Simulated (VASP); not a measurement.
# Ta2O5 (P1) in VASP: notebook, part 2 of 2

VASP 6.6.1. The steps go on from the part before.

## (4) Single point, PBEsol

Input file INCAR:

```
SYSTEM = Ta2O5
PREC = Accurate
ENCUT = 520
EDIFF = 1E-7
ISMEAR = -1
SIGMA = 0.24
LREAL = .FALSE.
LASPH = .TRUE.
NELM = 60
ALGO = Normal
ISIF = 2
LWAVE = .FALSE.
LCHARG = .TRUE.
GGA = PS
LELF = .TRUE.
LVHAR = .TRUE.
NBANDS = 65
```

Input file KPOINTS:

```
regular mesh
0
G
  2 2 2
  0 0 0
```

Input file POSCAR:

```
Ta2O5
1.0
   -3.6770000000     -3.8970000000      0.0000000000
    3.6770000000     -3.8970000000      0.0000000000
    0.0000000000      0.0000000000      6.2170000000
Ta O
4 10
Direct
    0.3460421603      0.8921667183      0.4555251729
    0.5859034191      0.6298522904     -0.0139617179
    0.8664525036      0.3613124438      0.5274891427
    0.0919986672      0.0913731573     -0.0129966222
    0.6645246628      0.5535918371      0.3431719479
    0.5086403361      0.7034458841      0.7041499115
    0.1267313846      0.6306204245      0.4678140582
    0.3899713516      0.8943499211      0.1238861187
    0.3724739238      0.3462840952      0.0027344378
    0.0657844409      0.1656756566      0.3373492038
    0.1786937108      0.0412447034      0.7139456329
    0.6539814173      0.1074761141      0.5414508605
    0.8671097039      0.3623231932     -0.1603506514
    0.8890609005      0.8320579089      0.0278108412
```

The run is started by

```
$ cat potpaw_PBE.64/Ta_pv/POTCAR potpaw_PBE.64/O/POTCAR > POTCAR
$ mpirun -np 1 vasp_std > vasp.out
```

It took 1.7 min on 1 thread of Intel Xeon Platinum 8488C (Sapphire Rapids), shared host; peak memory 0.28 GiB.

It converged, with:

```yaml
Free_energy: -139.5813 eV
Pressure: -0.3 GPa
Largest_force: 4.140 eV/Å
Band_gap_on_the_k_mesh: 2.34 eV, indirect (least direct gap 2.42 eV)
```

Forces in eV/Å, atoms in the order of the input:
```
Ta  -1.352  0.930  0.630
Ta  -2.785  2.500  0.250
Ta   1.078 -0.814 -0.455
Ta   2.123 -2.842  2.135
O    1.831 -0.115 -1.703
O   -0.323 -0.423  1.027
O    0.141 -1.539  0.026
O    0.482  0.527  0.627
O    0.878 -1.586  0.242
O   -2.682 -0.389 -1.704
O   -0.913 -0.165 -2.589
O    0.552  3.182 -1.006
O    0.860 -0.435  2.767
O    0.111  1.168 -0.246
```

Stress tensor (GPa, compression positive):
```
 3.73 -0.03  5.06
-0.03 -8.55  0.48
 5.06  0.48  4.03
```

Levels at points of the mesh, in eV from the valence-band top:
```
           k point  band 48  band 49  band 50  band 51  band 52  band 53  band 54  band 55  band 56  band 57
(0.00, 0.00, 0.00)    -1.05    -0.95    -0.60    -0.38    -0.27     2.34     2.74     2.89     3.44     3.54
(0.50, 0.00, 0.00)    -1.04    -0.78    -0.70    -0.53    -0.30     2.88     3.13     3.55     3.72     3.87
(0.00, 0.50, 0.00)    -1.02    -0.87    -0.80    -0.47    -0.25     2.96     3.25     3.35     3.66     3.81
(0.50, 0.50, 0.00)    -1.32    -1.13    -1.08    -0.95    -0.01     2.41     2.98     3.41     3.47     3.72
(0.00, 0.00, 0.50)    -1.18    -1.07    -0.97    -0.40     0.00     2.50     2.72     3.01     3.34     3.49
(0.50, 0.00, 0.50)    -1.14    -0.91    -0.68    -0.58    -0.36     2.75     3.08     3.37     3.56     3.98
(0.00, 0.50, 0.50)    -1.11    -0.97    -0.67    -0.52    -0.29     2.83     3.17     3.39     3.48     3.70
(0.50, 0.50, 0.50)    -1.27    -1.07    -0.99    -0.56    -0.36     2.37     2.57     3.16     3.30     4.13
```

Caveat: the k mesh is coarse (spacing up to 0.59 Å⁻¹), so the values aren't converged; the PAW data sets were made with another functional, which shifts forces and pressure a little; spin-orbit coupling is left out, which moves the levels of the heavy elements. As with any semilocal functional, this PBEsol gap is likely too small.

## (5) Single point, PBEsol

Input file INCAR:

```
  PREC = Accurate
  ENCUT = 520
  EDIFF = 1E-6
  ISMEAR = -1
  SIGMA = 0.24
  LREAL = F
  LASPH = T
  NELM = 100
  ALGO = Normal
  ISIF = 2
  LWAVE = F
  LCHARG = F
  GGA = PS
  NBANDS = 65
```

Input file KPOINTS:

```
Automatic mesh
0
Gamma
  2 2 2
```

Input file POSCAR:

```
Ta2O5
1.0
   -3.6770000000     -3.8970000000      0.0000000000
    3.6770000000     -3.8970000000      0.0000000000
    0.0000000000      0.0000000000      6.2170000000
Ta O
4 10
Direct
    0.3556711302      0.8633948180      0.4826443622
    0.5865711328      0.6436829087      0.0162618626
    0.8526655268      0.3641422741      0.5366575519
    0.0840847638      0.1560999937     -0.0114363841
    0.6340438616      0.6047808754      0.3347595303
    0.5102156258      0.7014856829      0.7184011581
    0.0896722540      0.6405561268      0.4879041338
    0.3352409603      0.8740225758      0.1424963809
    0.3704425536      0.3466731764     -0.0182081390
    0.0138146614      0.2516716100      0.2719639698
    0.1183894691      0.0982643671      0.6410809072
    0.6209639724      0.1164494225      0.4756152485
    0.8519088273      0.3961024634     -0.1303040051
    0.8606911036      0.8646617319     -0.0034582596
```

Potentials or basis: VASP PAW PBE potentials, release 64 (Ta_pv, O).

The run is started by

```
$ cat potpaw_PBE.64/Ta_pv/POTCAR potpaw_PBE.64/O/POTCAR > POTCAR
$ mpirun -np 1 vasp_std > vasp.out
```

OUTCAR:

```text
PREC = Accurate
   ENCUT = 520
   EDIFF = 1E-6
   ISMEAR = -1
   LREAL = F
   LASPH = T
   NELM = 100
   ISIF = 2
   GGA = PS

 ion  position               nearest neighbor table
   1  0.356  0.863  0.483-   6 1.87   7 1.91  11 2.00  12 2.02   8 2.12   5 2.18   2 3.34
   2  0.587  0.644  0.016-   6 1.92   8 1.94  14 1.94   5 2.01   9 2.03  13 2.10   1 3.34   3 3.59

   3  0.853  0.364  0.537-  12 1.91  10 1.94   7 2.03  11 2.06  13 2.08   5 2.11   6 2.74   4 3.24
                             2 3.59
   4  0.084  0.156  0.989-  10 1.87  13 1.89   9 1.89  14 2.02   8 2.19  11 2.19   3 3.24
   5  0.634  0.605  0.335-   2 2.01   3 2.11   1 2.18
   6  0.510  0.701  0.718-   1 1.87   2 1.92   3 2.74
   7  0.090  0.641  0.488-   1 1.91   3 2.03
   8  0.335  0.874  0.142-   2 1.94   1 2.12   4 2.19
   9  0.370  0.347  0.982-   4 1.89   2 2.03
  10  0.014  0.252  0.272-   4 1.87   3 1.94
  11  0.118  0.098  0.641-   1 2.00   3 2.06   4 2.19
  12  0.621  0.116  0.476-   3 1.91   1 2.02
  13  0.852  0.396  0.870-   4 1.89   3 2.08   2 2.10
  14  0.861  0.865  0.997-   2 1.94   4 2.02

  LATTYP: Found a base centered orthorhombic cell.
 ALAT       =     7.3540000000
 B/A-ratio  =     1.0598313843
 C/A-ratio  =     0.8453902638

  Lattice vectors:

 A1 = (  -3.6770000000,   3.8970000000,   0.0000000000)
 A2 = (  -3.6770000000,  -3.8970000000,   0.0000000000)
 A3 = (   0.0000000000,   0.0000000000,   6.2170000000)

Analysis of symmetry for initial positions (statically):
=====================================================================
 Subroutine PRICEL returns:
 Original cell was already a primitive cell.

 Routine SETGRP: Setting up the symmetry group for a
 base centered orthorhombic supercell.

 Subroutine GETGRP returns: Found  1 space group operations
 (whereof  1 operations were pure point group operations)
 out of a pool of  8 trial point group operations.

The static configuration has the point symmetry C_1 .

Analysis of symmetry for dynamics (positions and initial velocities):
=====================================================================
 Subroutine PRICEL returns:
 Original cell was already a primitive cell.

 Routine SETGRP: Setting up the symmetry group for a
 base centered orthorhombic supercell.

 Subroutine GETGRP returns: Found  1 space group operations
 (whereof  1 operations were pure point group operations)
 out of a pool of  8 trial point group operations.

The dynamic configuration has the point symmetry C_1 .

 Subroutine INISYM returns: Found  1 space group operations
 (whereof  1 operations are pure point group operations),
 and found     1 'primitive' translations

----------------------------------------------------------------------------------------

                                     Primitive cell

  volume of cell :     178.1701

  direct lattice vectors                    reciprocal lattice vectors
    -3.677000000 -3.897000000  0.000000000    -0.135980419 -0.128303823  0.000000000
[... 77 lines left out ...]
   total plane-waves  NPLWV =  76800
   dimension x,y,z NGX =    40 NGY =   40 NGZ =   48
   dimension x,y,z NGXF=    80 NGYF=   80 NGZF=   96
   ions per type =               4  10
   NGX,Y,Z   is equivalent  to a cutoff of  12.41, 12.41, 12.84 a.u.
   NGXF,Y,Z  is equivalent  to a cutoff of  24.82, 24.82, 25.67 a.u.
 SYSTEM =  unknown system
   PREC   = accura    normal or accurate (medium, high low for compatibility)
   ISTART =      0    job   : 0-new  1-cont  2-samecut
   ICHARG =      2    charge: 1-file 2-atom 10-const
   ISPIN  =      1    spin polarized calculation?
   LNONCOLLINEAR =      F non collinear calculations
   LSORBIT =      F    spin-orbit coupling
   LASPH  =      T    aspherical Exc in radial PAW
   ENCUT  =  520.0 eV  38.22 Ry    6.18 a.u.   9.96  9.96 11.56*2*pi/ulx,y,z
   NELM   =    100;   NELMIN=  2; NELMDL= -5     # of ELM steps
   EDIFF  = 0.1E-05   stopping-criterion for ELM
   LREAL  =      F    real-space projection
   EDIFFG = 0.1E-04   stopping-criterion for IOM
   NSW    =      0    number of steps for IOM
   IBRION =     -1    ionic relax: 0-MD 1-quasi-New 2-CG
   NFREE  =      0    steps in history (QN), initial steepest desc. (CG)
   ISIF   =      2    stress and relaxation
   ISYM   =      2    0-nonsym 1-usesym 2-fastsym
   POTIM  = 0.5000    time-step for ionic-motion
   TEBEG  =    0.0;   TEEND  =   0.0 temperature during run
   PSTRESS=    0.0 pullay stress
   NELECT =     104.0000    total number of electrons
   NUPDOWN=      -1.0000    fix difference up-down
   EMIN   =  10.00;   EMAX   =-10.00  energy-range for DOS
   EFERMI =   0.00;   METHOD = LEGACY
   ISMEAR =    -1;   SIGMA  =   0.24  broadening in eV -4-tet -1-fermi 0-gaus
   EFERMI_NEDOS =   21; number of points for ismear=-14 and -15
   IALGO  =     38    algorithm
   IMIX   =      4    mixing-type and parameters
     AMIX     =   0.40;   BMIX     =  1.00
     AMIX_MAG =   1.60;   BMIX_MAG =  1.00
  volume/ion in A,a.u.               =      12.73        85.88
  Fermi-wavevector in a.u.,A,eV,Ry     =   1.368173  2.585472 25.468705  1.871897
  Thomas-Fermi vector in A             =   2.494160
   LORBIT       =      0    0 simple, 1 ext, 2 COOP (PROOUT), +10 PAW based schemes
   GGA     = PS    functional components
   LHFCALC =     F    Hartree Fock is set to
   AEXX    =    0.0000 exact exchange contribution
   IVDW    =     0    specifies the selected vdW correction
   LEPSILON=     F    determine dielectric tensor
   LRPA    =     F    only Hartree local field effects (RPA)
 non-spin polarized calculation
  energy-cutoff  :      520.00
  volume of cell :      178.17
 maximum number of plane-waves:      4840
 NGX is ok and might be reduce to    40
   NGX = 19   NGY = 19   NGZ = 23

 number of electron     103.9999987 magnetization

 Free energy of the ion-electron system (eV)
  ---------------------------------------------------
  ext. energy  EPLUGINS =         0.00000000
  ---------------------------------------------------
  free energy    TOTEN  =      -140.68385921 eV

  energy without entropy =     -140.65369625  energy(sigma->0) =     -140.66877773

 E-fermi :   2.8949     XC(G=0): -10.8054

 val. band max:        1.7130583055   @ k =   0.5000   0.5000   0.0000
 cond. band min:       4.0828692726   @ k =   0.0000   0.0000   0.5000
 fundamental gap:      2.3698109670
 Fermi energy:         2.8949031085

 k-point     1 :       0.0000    0.0000    0.0000
  band No.  band energies     occupation
      1     -33.2771      2.00000
      2     -33.1745      2.00000
      3     -33.1155      2.00000
      4     -33.0393      2.00000
      5     -33.0240      2.00000
      6     -32.9750      2.00000
[... 525 lines left out ...]
     63       7.2128      0.00000
     64       7.4873      0.00000
 [bands above 64 left out]

------------------------ aborting loop because EDIFF is reached ----------------------------------------

  FORCE on cell =-STRESS in cart. coord.  units (eV):
  Direction    XX          YY          ZZ          XY          YZ          ZX
  --------------------------------------------------------------------------------------
  -------------------------------------------------------------------------------------
  Total        3.5431351    -13.8393568     -1.5560127      0.2549460     -0.1687420     -3.4655045
  in kB       31.8612926   -124.4490512    -13.9922903      2.2925768     -1.5173961    -31.1632071
  external PRESSURE =     -35.5266830 kB  Pullay stress =       0.0000000 kB

 VOLUME and BASIS-vectors are now :
 -----------------------------------------------------------------------------
  energy-cutoff  :      520.00
  volume of cell :      178.17
      direct lattice vectors                 reciprocal lattice vectors
    -3.677000000 -3.897000000  0.000000000    -0.135980419 -0.128303823  0.000000000
     3.677000000 -3.897000000  0.000000000     0.135980419 -0.128303823  0.000000000
     0.000000000  0.000000000  6.217000000     0.000000000  0.000000000  0.160849284

 POSITION                                       TOTAL-FORCE (eV/Angst)
 -----------------------------------------------------------------------------------
      1.86690     -4.75070      3.00060         0.012228      0.571383     -1.623593
      0.21000     -4.79430      0.10110        -0.301372     -0.589157      1.364507
     -1.79630     -4.74190      3.33640         0.637189     -0.481495     -1.634445
      0.26480     -0.93600      6.14590        -2.223524      0.652266      1.376814
     -0.10760     -4.82770      2.08120        -0.696435      0.625861      0.414991
      0.70330     -4.72200      4.46630         0.267731     -0.151792     -0.231560
      2.02560     -2.84570      3.03330        -0.130258      0.117786      0.551336
      1.98110     -4.71250      0.88590         0.622976     -0.097970     -0.282321
     -0.08740     -2.79460      6.10380        -0.061303     -0.775559      0.059824
      0.87460     -1.03460      1.69080        -0.066829      0.299369     -0.576456
     -0.07400     -0.84430      3.98560        -0.031020     -0.563938      0.942041
     -1.85510     -2.87370      2.95690         0.858245      0.112040      0.804505
     -1.67600     -4.86350      5.40690         0.689821      0.312058     -1.046459
      0.01460     -6.72370      6.19550         0.422552     -0.030853     -0.119183
 -----------------------------------------------------------------------------------
    total drift:                                0.001933      0.000129      0.000211

  FREE ENERGIE OF THE ION-ELECTRON SYSTEM (eV)
  ---------------------------------------------------
  free  energy   TOTEN  =      -140.6838592091 eV

  energy  without entropy=     -140.6536962534  energy(sigma->0) =     -140.66877773
```

Wall time 86 s (1 thread of Intel Xeon Platinum 8488C (Sapphire Rapids), shared host); peak memory 0.28 GiB.

What came out:

```yaml
Free_energy: -140.6839 eV
Pressure: -3.6 GPa
Largest_force: 2.695 eV/Å
Band_gap_on_the_k_mesh: 2.37 eV, indirect (least direct gap 2.43 eV)
```

Forces on the atoms (eV/Å):
```
Ta   0.012  0.571 -1.624
Ta  -0.301 -0.589  1.365
Ta   0.637 -0.481 -1.634
Ta  -2.224  0.652  1.377
O   -0.696  0.626  0.415
O    0.268 -0.152 -0.232
O   -0.130  0.118  0.551
O    0.623 -0.098 -0.282
O   -0.061 -0.776  0.060
O   -0.067  0.299 -0.576
O   -0.031 -0.564  0.942
O    0.858  0.112  0.805
O    0.690  0.312 -1.046
O    0.423 -0.031 -0.119
```

Levels at points of the mesh, in eV from the valence-band top:
| k point | band 48 | band 49 | band 50 | band 51 | band 52 | band 53 | band 54 | band 55 | band 56 | band 57 |
| --- | --- | --- | --- | --- | --- | --- | --- | --- | --- | --- |
| (0.00, 0.00, 0.00) | -0.84 | -0.77 | -0.55 | -0.40 | -0.27 | 2.38 | 2.60 | 2.89 | 3.11 | 3.50 |
| (0.50, 0.00, 0.00) | -0.91 | -0.79 | -0.64 | -0.53 | -0.44 | 3.10 | 3.43 | 3.53 | 3.80 | 3.99 |
| (0.00, 0.50, 0.00) | -0.96 | -0.77 | -0.61 | -0.49 | -0.40 | 3.15 | 3.34 | 3.58 | 3.78 | 3.95 |
| (0.50, 0.50, 0.00) | -1.36 | -1.18 | -1.11 | -0.96 | 0.00 | 2.55 | 2.84 | 3.19 | 3.67 | 3.75 |
| (0.00, 0.00, 0.50) | -1.11 | -1.01 | -0.88 | -0.29 | -0.06 | 2.37 | 2.69 | 3.12 | 3.49 | 3.52 |
| (0.50, 0.00, 0.50) | -0.93 | -0.89 | -0.70 | -0.56 | -0.43 | 2.98 | 3.15 | 3.51 | 3.59 | 3.81 |
| (0.00, 0.50, 0.50) | -0.94 | -0.83 | -0.82 | -0.53 | -0.45 | 2.95 | 3.10 | 3.50 | 3.54 | 3.81 |
| (0.50, 0.50, 0.50) | -1.14 | -0.99 | -0.85 | -0.66 | -0.40 | 2.49 | 2.69 | 2.77 | 3.53 | 3.59 |

Caveat: the k mesh is coarse (spacing up to 0.59 Å⁻¹), so the values aren't converged; the PAW data sets were made with another functional, which shifts forces and pressure a little; spin-orbit coupling is left out, which moves the levels of the heavy elements. A k mesh can miss the band edges.
